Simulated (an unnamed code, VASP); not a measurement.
## Cross-check of HgSe between VASP and the unnamed code

Wanted: the spread between two codes on one cell, functional and k mesh.

Main program and level: unnamed code; plane waves, with VASP 6.6.1 beside it; relaxation of cell and atoms at LDA.

**1. Set-up**

Symmetry: F-43m, No. 216, cubic system. Conventional cell: a = 6.072 Å, b = 6.072 Å, c = 6.072 Å, α = 90.00°, β = 90.00°, γ = 90.00°. Nearest to Hg lie 4 Se at 2.63 Å. Nearest to Se lie 4 Hg at 2.63 Å. Farther neighbours and most contacts between anions are not listed.

Coordinates:

```xyz
2
Lattice="0.0000 3.0360 3.0360 3.0360 0.0000 3.0360 3.0360 3.0360 0.0000" Properties=species:S:1:pos:R:3 pbc="T T T"
Hg    0.0000    0.0000    0.0000
Se    1.5180    1.5180    1.5180
```

**2. VASP: relaxation of cell and atoms, LDA**

The relaxed volume is the usual yardstick between codes: its relative difference is about their pressure difference at one cell divided by the bulk modulus.

Lines of VASP's logs that name or quote its potential files are left out.

INCAR

```
SYSTEM = HgSe
PREC = Accurate
ENCUT = 520
EDIFF = 1E-06
NELM = 100
ISMEAR = -1
SIGMA = 0.05
LREAL = .FALSE.
ALGO = Normal
GGA = CA
NBANDS = 15
LORBIT = 11
LWAVE = .FALSE.
LCHARG = .FALSE.
KPAR = 2
IBRION = 2
NSW = 60
ISIF = 3
EDIFFG = -0.01
```

POSCAR

```
HgSe
1.0
    0.0000000000      3.0360000000      3.0360000000
    3.0360000000      0.0000000000      3.0360000000
    3.0360000000      3.0360000000      0.0000000000
Hg Se
1 1
Direct
    0.0000000000      0.0000000000      0.0000000000
    0.2500000000      0.2500000000      0.2500000000
```

KPOINTS

```
Automatic mesh
0
Gamma
6 6 6
0 0 0
```

PAW data sets: Hg and Se (PBE family, release 64).

Run with:

```console
> mpirun -np 2 vasp_std
```

Numbers of over 12 decimals in the logs are rounded to 6 here.

The log of the run:

```text
[banner, memory and clock lines left out]
running    2 mpi-ranks, on    1 nodes
 distrk:  each k-point on    1 cores,    2 groups
 distr:  one band on    1 cores,    1 groups

 POSCAR found type information on POSCAR HgSe
 POSCAR found :  2 types and       2 ions
|                                                                             |
|               ----> ADVICE to this user running VASP <----                  |
|                                                                             |
|     You enforced a specific xc type in the INCAR file but a different       |
|     [... a line on the potential file left out ...]
|     I HOPE YOU KNOW WHAT YOU ARE DOING!                                     |
|                                                                             |

 LDA part: xc-table for (Slater(with rela. corr.)+CA(PZ))
 , standard interpolation
 POSCAR, INCAR and KPOINTS ok, starting setup
 FFT: planning ... GRIDC
 FFT: planning ... GRID_SOFT
 FFT: planning ... GRID
 WAVECAR not read
 entering main loop
       N       E                     dE             d eps       ncg     rms          rms(c)
DAV:   1     0.112585082706E+03    0.11259E+03   -0.85915E+03   480   0.108E+03
DAV:   2    -0.154343680454E+01   -0.11413E+03   -0.10691E+03   529   0.253E+02
DAV:   3    -0.589385802377E+01   -0.43504E+01   -0.43340E+01   585   0.510E+01
DAV:   4    -0.591287528761E+01   -0.19017E-01   -0.19016E-01   550   0.341E+00
DAV:   5    -0.591297224151E+01   -0.96954E-04   -0.96954E-04   627   0.224E-01    0.758E+00
DAV:   6    -0.553425397590E+01    0.37872E+00   -0.72751E-01   619   0.131E+01    0.589E+00
DAV:   7    -0.552161847187E+01    0.12636E-01   -0.14702E-01   508   0.290E+00    0.287E+00
DAV:   8    -0.551790118780E+01    0.37173E-02   -0.18023E-02   557   0.175E+00    0.203E-01
DAV:   9    -0.551740760807E+01    0.49358E-03   -0.18603E-03   571   0.664E-01    0.588E-02
DAV:  10    -0.551740328841E+01    0.43197E-05   -0.15822E-04   550   0.103E-01    0.329E-02
DAV:  11    -0.551740189932E+01    0.13891E-05   -0.15085E-05   585   0.483E-02    0.115E-02
DAV:  12    -0.551740201572E+01   -0.11641E-06   -0.19891E-06   464   0.110E-02
   1 F= -.55174020E+01 E0= -.55169115E+01  d E =-.551740E+01
 curvature:   0.00 expect dE= 0.000E+00 dE for cont linesearch  0.000E+00
 trial: gam= 0.00000 g(F)=  0.116E-46 g(S)=  0.153E-02 ort = 0.000E+00 (trialstep = 0.100E+01)
 search vector abs. value=  0.153E-02
 bond charge predicted
       N       E                     dE             d eps       ncg     rms          rms(c)
DAV:   1    -0.553581783535E+01   -0.18416E-01   -0.33988E-01   515   0.683E+00    0.974E-01
DAV:   2    -0.551972617097E+01    0.16092E-01   -0.35097E-02   508   0.272E+00    0.361E-01
DAV:   3    -0.551806848488E+01    0.16577E-02   -0.42712E-03   550   0.658E-01    0.339E-01
DAV:   4    -0.551788455790E+01    0.18393E-03   -0.37867E-04   529   0.173E-01    0.354E-02
DAV:   5    -0.551786938904E+01    0.15169E-04   -0.11352E-04   585   0.161E-01    0.195E-02
DAV:   6    -0.551786654009E+01    0.28490E-05   -0.20526E-05   529   0.636E-02    0.483E-03
DAV:   7    -0.551786671157E+01   -0.17148E-06   -0.31317E-07   282   0.537E-03
   2 F= -.55178667E+01 E0= -.55173714E+01  d E =-.464696E-03
 trial-energy change:   -0.000465  1 .order   -0.000407   -0.001532    0.000717
 step:   0.7125(harm=  0.6811)  dis= 0.00000  next Energy=    -5.517968 (dE=-0.566E-03)
 bond charge predicted
       N       E                     dE             d eps       ncg     rms          rms(c)
DAV:   1    -0.551945508558E+01   -0.15885E-02   -0.27922E-02   508   0.195E+00    0.270E-01
DAV:   2    -0.551811203139E+01    0.13431E-02   -0.29502E-03   508   0.798E-01    0.987E-02
DAV:   3    -0.551797801277E+01    0.13402E-03   -0.36398E-04   557   0.189E-01    0.928E-02
DAV:   4    -0.551796425782E+01    0.13755E-04   -0.32268E-05   522   0.536E-02    0.822E-03
DAV:   5    -0.551796299524E+01    0.12626E-05   -0.94642E-06   501   0.466E-02    0.757E-03
DAV:   6    -0.551796280134E+01    0.19391E-06   -0.16256E-06   261   0.177E-02
   3 F= -.55179628E+01 E0= -.55174689E+01  d E =-.560786E-03
 curvature:  -0.34 expect dE=-0.633E-07 dE for cont linesearch -0.633E-07
 trial: gam= 0.00000 g(F)=  0.163E-48 g(S)=  0.188E-06 ort =-0.169E-04 (trialstep = 0.942E+00)
 search vector abs. value=  0.188E-06
 reached required accuracy - stopping structural energy minimisation
```

From OUTCAR (step 2):

```text
ion  position               nearest neighbor table
   1  0.000  0.000  0.000-   2 2.63   2 2.63   2 2.63   2 2.63
   2  0.250  0.250  0.250-   1 2.63   1 2.63   1 2.63   1 2.63

  LATTYP: Found a face centered cubic cell.
 ALAT       =     6.0720000000

 Subroutine GETGRP returns: Found 24 space group operations
 (whereof 24 operations were pure point group operations)

The static configuration has the point symmetry T_d .

 Found     16 irreducible k-points:

   k-points           NKPTS =     16   k-points in BZ     NKDIM =     16   number of bands    NBANDS=     15

   dimension x,y,z NGX =    32 NGY =   32 NGZ =   32
   dimension x,y,z NGXF=    64 NGYF=   64 NGZF=   64

   ENCUT  =  520.0 eV  38.22 Ry    6.18 a.u.   7.98  7.98  7.98*2*pi/ulx,y,z

   NELECT =      18.0000    total number of electrons

 k-points in reciprocal lattice and weights: Automatic mesh
   0.00000000  0.00000000  0.00000000       0.005
   0.16666667  0.00000000  0.00000000       0.037
   0.33333333  0.00000000  0.00000000       0.037
   0.50000000  0.00000000  0.00000000       0.019
   0.16666667  0.16666667  0.00000000       0.028
   0.33333333  0.16666667  0.00000000       0.111
   0.50000000  0.16666667  0.00000000       0.111
  -0.33333333  0.16666667  0.00000000       0.111
  -0.16666667  0.16666667  0.00000000       0.056
[...]
-0.33333333  0.33333333  0.16666667       0.111
  -0.33333333  0.50000000  0.16666667       0.056

 average (electrostatic) potential at core
       1 -41.4038       2 -56.4525

 E-fermi :   1.4776

 k-point     1 :       0.0000    0.0000    0.0000
  band No.  band energies     occupation
    ...
      6      -4.9927      2.00000
      7       0.3077      2.00000
      8       1.4403      1.35616
      9       1.4403      1.35616
     10       1.4403      1.35616
     11       6.8099      0.00000
     12       6.8099      0.00000
     13       6.8099      0.00000
     14       9.6444      0.00000
     15      12.7304      0.00000

 k-point     2 :       0.1667    0.0000    0.0000
  band No.  band energies     occupation
    ...
      5      -4.9957      2.00000
      6      -4.9957      2.00000
      7      -0.9561      2.00000
      8       1.1690      1.99583
      9       1.1690      1.99583
     10       2.1566      0.00000
     11       6.3836      0.00000
     12       7.1653      0.00000
     13       7.1653      0.00000
     14      10.9307      0.00000
    ...

 k-point     3 :       0.3333    0.0000    0.0000
  band No.  band energies     occupation
    ...
      5      -4.9744      2.00000
      6      -4.9744      2.00000
      7      -2.8157      2.00000
      8       0.6816      2.00000
      9       0.6816      2.00000
     10       2.4254      0.00000
     11       7.2576      0.00000
     12       7.5486      0.00000
     13       7.5486      0.00000
     14      10.4351      0.00000
    ...

  Total       -0.0016099     -0.0016099     -0.0016099      0.0000000      0.0000000     -0.0000000
  in kB       -0.0457414     -0.0457414     -0.0457414      0.0000000      0.0000000     -0.0000000
  external PRESSURE =      -0.0457414 kB  Pullay stress =       0.0000000 kB

  energy-cutoff  :      520.00
  volume of cell :       56.39
      direct lattice vectors                 reciprocal lattice vectors
     0.000000000  3.043591276  3.043591276    -0.164279614  0.164279614  0.164279614
     3.043591276 -0.000000000  3.043591276     0.164279614 -0.164279614  0.164279614
     3.043591276  3.043591276  0.000000000     0.164279614  0.164279614 -0.164279614

 POSITION                                       TOTAL-FORCE (eV/Angst)
 -----------------------------------------------------------------------------------
      0.00000      0.00000      0.00000        -0.000000      0.000000     -0.000000
      1.52180      1.52180      1.52180         0.000000     -0.000000      0.000000
 -----------------------------------------------------------------------------------
    total drift:                               -0.000000     -0.000000     -0.000000

  FREE ENERGIE OF THE ION-ELECTRON SYSTEM (eV)
  ---------------------------------------------------
  free  energy   TOTEN  =        -5.5179628013 eV

  energy  without entropy=       -5.5169749572  energy(sigma->0) =       -5.51746888

 reached required accuracy - stopping structural energy minimisation

 total charge
# of ion       s       p       d       tot
------------------------------------------
    1        0.717   0.417   9.388  10.522
    2        1.469   2.287   0.037   3.793
--------------------------------------------------
tot          2.186   2.704   9.424  14.314

[... 3 further parts left out ...]
```

CONTCAR:

```
HgSe
   1.00000000000000
     0.0000000000000000    3.0435912761195030    3.0435912761195030
     3.0435912761195030   -0.0000000000000000    3.0435912761195030
     3.0435912761195030    3.0435912761195030    0.0000000000000000
  Hg              Se
     1     1
Direct
     0.0000000000000000    0.0000000000000000    0.0000000000000000
     0.2500000000000000    0.2500000000000000    0.2500000000000000
```

The run keeps the 24 symmetry operations of its start, so it cannot find a distortion of lower symmetry.

**3. The unnamed code: relaxation of cell and atoms, LDA**

The unnamed code runs on its default PAW (the set named soft_2) files.

The same cell, functional (in two slightly different forms), mesh and smearing now go to the unnamed code, which takes its cutoff from its data sets.

input.yaml

```yaml
crystal:
  lattice:
    - [0.0, 3.036, 3.036]
    - [3.036, 0.0, 3.036]
    - [3.036, 3.036, 0.0]
  atoms:
    - { symbol: Hg, position: [0.0, 0.0, 0.0] }
    - { symbol: Se, position: [0.25, 0.25, 0.25] }
hamiltonian:
  xc: lda
  pseudopotentials: { kind: paw }
kpoints:
  mp_grid: { grid: [6, 6, 6] }
scf:
  occupations: { method: fermi_dirac, width: 0.05 }
relax:
  f_tol: 0.01
  max_steps: 60
  cell: { stress_tol: 0.05 }
output:
  forces: true
  stress: true
  write_density: true
  write_potential: true
  elf: true
  volumetric_format: npy
```

Run with:

```console
> dft run input.yaml --threads 4 --pin off --max-ram 9216MiB --backend cpu --events-out ev --progress --plain --runs-dir out
```

The log of the run:

```text
Engine: dft, aarch64-unknown-linux-gnu
Pseudopotentials: kind: paw
Pseudopotential: Hg, paw, valence charge 20, recommended cutoff 420 eV (normal), Hg.paw
Pseudopotential: Se, paw, valence charge 16, recommended cutoff 420 eV (normal), Se.paw
Functional definition: SPW92
  exchange = slater_x
  correlation = pw_c
Crystal: 2 atoms, lattice volume = 55.967 Å³
Basis set: ecut = 420 eV, 1067 PW (Γ)
Bands: 22, of which v1, the nominal top of the filled ones, is band 18 counted from 1 (17 counted from 0)
Symmetry: 24 space group operations
Space group: F-43m (ITA 216), of the structure as read, at distance tolerance 3.8e-5 Å
k-points: 16 of 216 (time reversal used)
Non-local potential: Hg, projectors of the file, l = 0: 3, l = 1: 2, l = 2: 2, l = 3: 1
Non-local potential: Se, projectors of the file, l = 0: 2, l = 1: 2, l = 2: 3, l = 3: 1
PAW form: soft (Blöchl's): semilocal exchange-correlation on the pseudo side does not see the compensation charge
PAW frozen core: Hg, regenerated for the run's functional, and the local potential with it (the file was generated under x = pbe(κ = 0.804, μ = 0.219515), c = pbe(β = 0.066725))
PAW frozen core: Se, regenerated for the run's functional, and the local potential with it (the file was generated under x = pbe(κ = 0.804, μ = 0.219515), c = pbe(β = 0.066725))
PAW one-centre angular grid: Hg, 590 points (default); XC on 64 Gauss nodes
PAW one-centre angular grid: Se, 590 points (default); XC on 64 Gauss nodes
Initial density: superposition of atomic densities (neutral atoms: chi_scale 0, normalization atom), corrected by the library's trained network
Initial wavefunctions: pseudopotential atomic-orbital guess
Functional: x = slater, c = lda
SCF iter   1: F=—  HF=-18906.052851 eV  |F-HF|=—  |Δ(HF+E_count)|=         —  Δρ=4.84e-3  dr2=1.09e-2  ethr=1.77e-3  ⟨swp⟩=6.1  Hψ=1507  notcnv=0
preconditioner: auto → none  [insulator: Δε(μ)=0.679 eV  Ē_g=11.187 eV  σ=0.050 eV  W_gap=0.68  n_scr=14 (ndim 8)  ℏωp=21.1 eV  f_vac=0.192  D(μ)=0.13/eV (n_scr^D=0)  ε∞_Penn≈4.5]
SCF iter   2: F=—  HF=-18906.050612 eV  |F-HF|=—  |Δ(HF+E_count)|=   2.24e-3  Δρ=2.24e-3  dr2=1.08e-3  ethr=3.02e-5  ⟨swp⟩=2.1  Hψ=684  notcnv=0
SCF iter   3: F=—  HF=-18906.050481 eV  |F-HF|=—  |Δ(HF+E_count)|=   1.30e-4  Δρ=7.95e-4  dr2=1.58e-4  ethr=2.99e-6  ⟨swp⟩=1.6  Hψ=469  notcnv=0
SCF iter   4: F=—  HF=-18906.050463 eV  |F-HF|=—  |Δ(HF+E_count)|=   1.85e-5  Δρ=5.00e-5  dr2=1.55e-6  ethr=4.39e-7  ⟨swp⟩=1.4  Hψ=411  notcnv=0
SCF iter   5: F=—  HF=-18906.050465 eV  |F-HF|=—  |Δ(HF+E_count)|=   2.53e-6  Δρ=2.12e-5  dr2=3.04e-7  ethr=4.30e-9  ⟨swp⟩=2.1  Hψ=578  notcnv=0
SCF iter   6: F=-18906.050465 eV  HF=-18906.050465 eV  |F-HF|=2.83e-9  |Δ(HF+E_count)|=   7.35e-8  Δρ=6.24e-6  dr2=1.22e-8  ethr=2.78e-10  ⟨swp⟩=7.8  Hψ=2052  notcnv=0
SCF 1 converged in 6 iterations: F = -18906.050465 eV  dr2 = 1.22e-8
  greatest PAW one-centre occupation: 1.000 electrons in one spin orbital (limit 2), on the Hg atom at site 0 (counted from 0), in its partial waves of l = 0
relax step   1: F+E_penalty+E_count = -18906.05046518 eV  Δ(F+E_penalty+E_count) = +0.000e0 eV  max|allowed force component| = 9.252e-17 eV/Å  Δτ_max = 0.0000 Å  P = -0.196 GPa  Ω = 55.967 Å³  (6 SCF iters, dr2 threshold 1.00e-7 eV, accepted)
[...]
relax step   2: F+E_penalty+E_count = -18906.05061600 eV  Δ(F+E_penalty+E_count) = -1.508e-4 eV  max|allowed force component| = 2.082e-17 eV/Å  Δτ_max = 0.0000 Å  P = +0.074 GPa  Ω = 55.705 Å³  energy of the carried Pulay correction = +4.966e-5 eV  (4 SCF iters, dr2 threshold 9.59e-8 eV, accepted)
[...]
relax step   3: F+E_penalty+E_count = -18906.05061869 eV  Δ(F+E_penalty+E_count) = -2.692e-6 eV  max|allowed force component| = 2.082e-17 eV/Å  Δτ_max = 0.0000 Å  P = -0.001 GPa  Ω = 55.777 Å³  energy of the carried Pulay correction = +3.613e-5 eV  (4 SCF iters, dr2 threshold 1.35e-8 eV, accepted)
[...]
relax step   4: F+E_penalty+E_count = -18906.05056396 eV  Δ(F+E_penalty+E_count) = +5.473e-5 eV  max|allowed force component| = 1.850e-17 eV/Å  Δτ_max = 0.0000 Å  P = -0.000 GPa  Ω = 55.777 Å³  stress off target by 7.83e-6 GPa  SCF on the basis re-selected at this cell (its energy is not comparable with the rows above)  (4 SCF iters)
basis re-selected at this cell: Δ(F+E_penalty+E_count) = +5.473e-5 eV, ΔP = +0.001 GPa vs the last step (what re-selecting the basis moved, of the pressure what is left beyond the Pulay correction that the steps carried, after the strain that the cell walked since its last selection, with what the two solves' SCF thresholds leave and, on support functions, any second-order correction that the steps lacked; it is no m [...]
SCF converged after 4 iterations
Free energy (F): -18906.050564 eV
Harris-Foulkes:  -18906.050564 eV  (|F-HF|=1.09e-11)
Internal energy: -18906.049582 eV  (E = F + TS)
E sigma→0 (E₀):  -18906.050073 eV
Entropy (-TS):   -0.000982 eV (-0.491 meV/atom)
Fermi energy:    8.714623 eV
--- Per-component energies (eV) ---
  E_band       = -881.634467
  E_kinetic    = 722.881003
  E_local      = -5776.654522  (includes V_loc(G=0)·N_el)
  E_nonlocal   = -508.018586
  E_hartree    = 2636.842537
  E_xc         = -322.140586
  E_vxc        = -359.983467  (∫ρ·V_xc dr)
  E_paw        = -11482.109438  (= ΣΔE_a)
  E_vpaw       = -233.544373  (= ΣTr[D̂ρ^β])
  E_aug_tail   = 0.000258  (compensation charges beyond the density's cutoff)
  E_ewald      = -4179.643703
  E_core_change = 2.793455  (= ΣΔE_core)
  E_smearing   = -0.000982  (= −TS)
  E_closure    = 0.000000  (closes the sum)
  Σ components = -18906.050564   (vs F -18906.050564, Δ=0.00e0)
--- Forces (eV/Å), atoms counted from 1 ---
  atom   1  Hg     0.00000000     0.00000000    -0.00000000
  atom   2  Se     0.00000000    -0.00000000     0.00000000
  max |Σ_I F_I| component: 3.24e-17 eV/Å
--- Stress (GPa, compression-positive) ---
       -0.000008      -0.000000      -0.000000
       -0.000000      -0.000008       0.000000
       -0.000000       0.000000      -0.000008
  P = ⅓ Tr σ = -0.0000 GPa (-0.000 kbar)
--- Band table (eV; the first three rows and the last of 16) ---
  k-point 0: bands = [... 14 lower, 2.2121, 7.5265, 8.6775, 8.6775, 8.6775, 14.0589, 14.0589, 14.0589]
  k-point 1: bands = [... 14 lower, 2.2090, 6.2650, 8.4029, 8.4029, 9.3847, 13.6171, 14.4168, 14.4168]
  k-point 2: bands = [... 14 lower, 2.2308, 4.3900, 7.9086, 7.9086, 9.6526, 14.4893, 14.8068, 14.8068]
  k-point 15: bands = [... 14 lower, 2.7747, 3.3213, 5.9550, 6.2184, 11.9925, 12.7140, 15.7745, 16.1931]
--- Relaxed structure (3 steps of the walk, 3 accepted, 1 SCFs on fresh bases) ---
  F+E_penalty+E_count = -18906.05056396 eV   max|allowed force component| = 1.850e-17 eV/Å   (the final SCF, on the basis selected at the relaxed cell)
  cell:  # Å, volume = 55.7766 Å³
    - [0, 3.032545, 3.032545]
    - [3.032545, 0, 3.032545]
    - [3.032545, 3.032545, 0]
  atoms:
    - { symbol: Hg, position: [0, 0, 0] }
    - { symbol: Se, position: [0.25, 0.25, 0.25] }
```

The job ended after 3.6 s (4 threads of Arm Neoverse N1, shared host; peak memory 0.35 GiB; 11 s of CPU time).

**4. Comparison**

Known differences besides the PAW data sets themselves: the two LDA forms differ slightly; both relaxations stop at a tolerance, which leaves soft axes loose, and VASP keeps its plane-wave basis; the data sets hold 36 valence electrons in the unnamed code (default PAW (the set named soft_2) files) and 18 in VASP; the cutoff is 420 eV in the unnamed code and 520 eV in VASP; the unnamed code makes its cores anew for this functional, VASP keeps those of its PBE data sets; the unnamed code adds a Pulay correction to the stress that steers its cell, VASP none. Total energies have different zeros and are not compared.

The two programs side by side:

| quantity | unnamed code | VASP | difference |
| --- | --- | --- | --- |
| volume (Å³) | 55.78 | 56.39 | -1.08 % |
| edge a after relaxation, in the typed setting (Å) | 4.289 | 4.304 | -0.36 % |

The walks stopped with 0.00 GPa left in the unnamed code and 0.00 GPa in VASP; each walk ends within a tolerance, so the volume difference is uncertain by about these residues over the bulk modulus, most in soft cells.

**5. What came out**

```yaml
difference_in_volume_relaxation_of_cell_and_atoms_lda: -1.1 %
```

What this shows: The difference in volume is -1.1 % (relaxation of cell and atoms, LDA), within the 1.2 % picked in this series as the mark of a large difference, as far as the stopping tolerances let one tell. How closely two codes agree says nothing of how well the functional describes the real material.

[Lines on the potential files, build, host, timing and source positions are cut from VASP's logs without a mark.]

[Logs are printed without paths, hosts, clocks, repeated set-up lines and the standing remarks that a program may print on its own settings, such as how far it seeks lower states.]

[Hosts, paths, dates, database ids (printed as entryN), source tags and the programs' standing remarks are cut or masked in the printed files.]
